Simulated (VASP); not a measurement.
# TiPd (P4/mmm) in VASP: further runs

TiPd is run at these levels: PBEsol; tasks: single point.

Program: VASP 6.6.1. These are calculated values, not measurements. Logs are shortened: lines on timing, memory, paths and dates and some standing lists are left out, and cuts for length are marked.

### 1 The cell of the first run

Symmetry: P4/mmm, No. 123, tetragonal system. The conventional cell has a = 3.180 Å, b = 3.180 Å, c = 2.989 Å, α = 90.00°, β = 90.00°, γ = 90.00°. Ti (site symmetry 4/mmm) has 8 Pd at 2.70 Å and 6 Ti at 2.99 to 3.18 Å within 3.6 Å. Pd (site symmetry 4/mmm) has 8 Ti at 2.70 Å and 6 Pd at 2.99 to 3.18 Å within 3.6 Å.

### 2 Single point, PBEsol (strain -0.0600 x Voigt [1, 0, 0, 0, 0, 0])

INCAR

```
SYSTEM = TiPd
  PREC = Accurate
  ENCUT = 520
  EDIFF = 1E-6
  ISMEAR = 0
  SIGMA = 0.15
  LREAL = .FALSE.
  LASPH = .TRUE.
  NELM = 100
  ALGO = Fast
  ISIF = 2
  LWAVE = .FALSE.
  LCHARG = .TRUE.
  GGA = PS
  LELF = .TRUE.
  LVHAR = .TRUE.
  NBANDS = 18
```

KPOINTS

```
Automatic mesh
0
G
  16 16 16
  0 0 0
```

POSCAR

```
TiPd
1.0
    2.9892000000      0.0000000000      0.0000000000
    0.0000000000      3.1800000000      0.0000000000
    0.0000000000      0.0000000000      3.1800000000
Ti Pd
1 1
Direct
    0.5000000000      0.5000000000      0.5000000000
    0.0000000000      0.0000000000      0.0000000000
```

Potentials or basis: VASP PAW PBE potentials, release 64 (Ti_sv, Pd).

Run with:

```bash
$ cat potpaw_PBE.64/Ti_sv/POTCAR potpaw_PBE.64/Pd/POTCAR > POTCAR
$ mpirun -np 1 vasp_std > vasp.out
```

OUTCAR:

```text
SYSTEM = TiPd
   PREC = Accurate
   ENCUT = 520
   EDIFF = 1E-6
   ISMEAR = 0
   LREAL = .FALSE.
   LASPH = .TRUE.
   NELM = 100
   ISIF = 2
   GGA = PS

 ion  position               nearest neighbor table
   1  0.500  0.500  0.500-   2 2.70   2 2.70   2 2.70   2 2.70   2 2.70   2 2.70   2 2.70   2 2.70

   2  0.000  0.000  0.000-   1 2.70   1 2.70   1 2.70   1 2.70   1 2.70   1 2.70   1 2.70   1 2.70

  LATTYP: Found a simple tetragonal cell.
 ALAT       =     3.1800000000
 C/A-ratio  =     0.9400000000

  Lattice vectors:

 A1 = (   0.0000000000,   3.1800000000,   0.0000000000)
 A2 = (   0.0000000000,   0.0000000000,   3.1800000000)
 A3 = (   2.9892000000,   0.0000000000,   0.0000000000)

Analysis of symmetry for initial positions (statically):
=====================================================================
 Subroutine PRICEL returns:
 Original cell was already a primitive cell.

 Routine SETGRP: Setting up the symmetry group for a
 simple tetragonal supercell.

 Subroutine GETGRP returns: Found 16 space group operations
 (whereof 16 operations were pure point group operations)
 out of a pool of 16 trial point group operations.

The static configuration has the point symmetry D_4h.

Analysis of symmetry for dynamics (positions and initial velocities):
=====================================================================
 Subroutine PRICEL returns:
 Original cell was already a primitive cell.

 Routine SETGRP: Setting up the symmetry group for a
 simple tetragonal supercell.

 Subroutine GETGRP returns: Found 16 space group operations
 (whereof 16 operations were pure point group operations)
 out of a pool of 16 trial point group operations.

The dynamic configuration has the point symmetry D_4h.

 Subroutine INISYM returns: Found 16 space group operations
 (whereof 16 operations are pure point group operations),
 and found     1 'primitive' translations

----------------------------------------------------------------------------------------

                                     Primitive cell

  volume of cell :      30.2280

  direct lattice vectors                    reciprocal lattice vectors
     2.989200000  0.000000000  0.000000000     0.334537669  0.000000000  0.000000000
     0.000000000  3.180000000  0.000000000     0.000000000  0.314465409  0.000000000
     0.000000000  0.000000000  3.180000000     0.000000000  0.000000000  0.314465409

  length of vectors
     2.989200000  3.180000000  3.180000000     0.334537669  0.314465409  0.314465409

[... 76 lines left out ...]
   LSORBIT =      F    spin-orbit coupling
   LASPH  =      T    aspherical Exc in radial PAW
   ENCUT  =  520.0 eV  38.22 Ry    6.18 a.u.   5.56  5.91  5.91*2*pi/ulx,y,z
   NELM   =    100;   NELMIN=  2; NELMDL= -5     # of ELM steps
   EDIFF  = 0.1E-05   stopping-criterion for ELM
   LREAL  =      F    real-space projection
   EDIFFG = 0.1E-04   stopping-criterion for IOM
   NSW    =      0    number of steps for IOM
   IBRION =     -1    ionic relax: 0-MD 1-quasi-New 2-CG
   NFREE  =      0    steps in history (QN), initial steepest desc. (CG)
   ISIF   =      2    stress and relaxation
   ISYM   =      2    0-nonsym 1-usesym 2-fastsym
   POTIM  = 0.5000    time-step for ionic-motion
   TEBEG  =    0.0;   TEEND  =   0.0 temperature during run
   PSTRESS=    0.0 pullay stress
   NELECT =      22.0000    total number of electrons
   NUPDOWN=      -1.0000    fix difference up-down
   EMIN   =  10.00;   EMAX   =-10.00  energy-range for DOS
   EFERMI =   0.00;   METHOD = LEGACY
   ISMEAR =     0;   SIGMA  =   0.15  broadening in eV -4-tet -1-fermi 0-gaus
   EFERMI_NEDOS =   21; number of points for ismear=-14 and -15
   IALGO  =     68    algorithm
   IMIX   =      4    mixing-type and parameters
     AMIX     =   0.40;   BMIX     =  1.00
     AMIX_MAG =   1.60;   BMIX_MAG =  1.00
  volume/ion in A,a.u.               =      15.11       101.99
  Fermi-wavevector in a.u.,A,eV,Ry     =   1.472581  2.782775 29.504180  2.168496
  Thomas-Fermi vector in A             =   2.587579
   LORBIT       =      0    0 simple, 1 ext, 2 COOP (PROOUT), +10 PAW based schemes
   GGA     = PS    functional components
   LHFCALC =     F    Hartree Fock is set to
   AEXX    =    0.0000 exact exchange contribution
   IVDW    =     0    specifies the selected vdW correction
   LEPSILON=     F    determine dielectric tensor
   LRPA    =     F    only Hartree local field effects (RPA)
 non-spin polarized calculation
 RMM-DIIS sequential band-by-band and
 Gauss-broadening in eV      SIGMA  =   0.15
  energy-cutoff  :      520.00
  volume of cell :       30.23
 maximum number of plane-waves:       836
 NGX is ok and might be reduce to    24
   NGX = 11   NGY = 11   NGZ = 11

 number of electron      21.9999987 magnetization

 Free energy of the ion-electron system (eV)
  ---------------------------------------------------
  ext. energy  EPLUGINS =         0.00000000
  ---------------------------------------------------
  free energy    TOTEN  =       -15.27993438 eV

  energy without entropy =      -15.24838216  energy(sigma->0) =      -15.26415827

 E-fermi :  10.3594     XC(G=0): -12.7892

 val. band max:       10.3585478428   @ k =   0.0625   0.1875   0.0625
 cond. band min:      10.3623899254   @ k =   0.3750   0.1875   0.0625
 fundamental gap:      0.0038420826
 Fermi energy:        10.3594074409

 k-point     1 :       0.0000    0.0000    0.0000
  band No.  band energies     occupation
      1     -46.8273      2.00000
      2     -23.1120      2.00000
      3     -23.1120      2.00000
      4     -22.9818      2.00000
      5       2.7150      2.00000
      6       4.8145      2.00000
[... 481 lines left out ...]
      5       4.6164      2.00000
      6       5.5711      2.00000
[... 10 lines left out ...]
     17      20.4289      0.00000
     18      22.3046      0.00000

 [... further k-points ...]
[... 5 lines left out ...]
  --------------------------------------------------------------------------------------
  -------------------------------------------------------------------------------------
  Total        0.1210240      0.6582392      0.6582392     -0.0000000      0.0000000      0.0000000
  in kB        6.4146476     34.8887267     34.8887267     -0.0000000      0.0000000      0.0000000
  external PRESSURE =      25.3973670 kB  Pullay stress =       0.0000000 kB

 VOLUME and BASIS-vectors are now :
 -----------------------------------------------------------------------------
  energy-cutoff  :      520.00
  volume of cell :       30.23
      direct lattice vectors                 reciprocal lattice vectors
     2.989200000  0.000000000  0.000000000     0.334537669  0.000000000  0.000000000
     0.000000000  3.180000000  0.000000000     0.000000000  0.314465409  0.000000000
     0.000000000  0.000000000  3.180000000     0.000000000  0.000000000  0.314465409

 POSITION                                       TOTAL-FORCE (eV/Angst)
 -----------------------------------------------------------------------------------
      1.49460      1.59000      1.59000         0.000000      0.000000      0.000000
      0.00000      0.00000      0.00000         0.000000      0.000000      0.000000
 -----------------------------------------------------------------------------------
    total drift:                                0.000000      0.000000     -0.000000

  FREE ENERGIE OF THE ION-ELECTRON SYSTEM (eV)
  ---------------------------------------------------
  free  energy   TOTEN  =       -15.2799343840 eV

  energy  without entropy=      -15.2483821586  energy(sigma->0) =      -15.26415827
```

stdout:

```text
POSCAR found type information on POSCAR TiPd
 POSCAR found :  2 types and       2 ions
 scaLAPACK will be used
 -----------------------------------------------------------------------------
|                                                                             |
|                                                                             |
|     You enforced a specific xc type in the INCAR file but a different       |
|     I HOPE YOU KNOW WHAT YOU ARE DOING!                                     |
|                                                                             |
 -----------------------------------------------------------------------------

 LDA part: xc-table for (Slater+PW92), standard interpolation
 POSCAR, INCAR and KPOINTS ok, starting setup
 FFT: planning ... GRIDC
 FFT: planning ... GRID_SOFT
 FFT: planning ... GRID
 WAVECAR not read
 entering main loop
WARNING in EDDRMM: call to ZHEGV failed, returncode =   6  3     12
WARNING in EDDRMM: call to ZHEGV failed, returncode =   6  3      5
WARNING in EDDRMM: call to ZHEGV failed, returncode =   6  3      6
WARNING in EDDRMM: call to ZHEGV failed, returncode =   8  4     13
WARNING in EDDRMM: call to ZHEGV failed, returncode =   8  4     12
WARNING in EDDRMM: call to ZHEGV failed, returncode =   6  3      8
WARNING in EDDRMM: call to ZHEGV failed, returncode =   6  3      9
WARNING in EDDRMM: call to ZHEGV failed, returncode =   8  4      8
WARNING in EDDRMM: call to ZHEGV failed, returncode =   6  3      9
WARNING in EDDRMM: call to ZHEGV failed, returncode =   6  3      5
WARNING in EDDRMM: call to ZHEGV failed, returncode =   8  4      6
```

It took 100 s on 1 thread of Intel Xeon 6975P-C (Granite Rapids), shared host; peak memory 0.33 GiB.

What came out:

* Free energy: -15.2799 eV
* Pressure: 2.5 GPa
* Band gap on the k mesh: zero (bands 11 and 12 overlap by 2.29 eV)

Caveat: the cell differs from its parent crystal (strain -0.0600 x Voigt [1, 0, 0, 0, 0, 0]); the PAW data sets were made with another functional, which shifts forces and pressure a little.

(Part 1 of 2 ends here.)
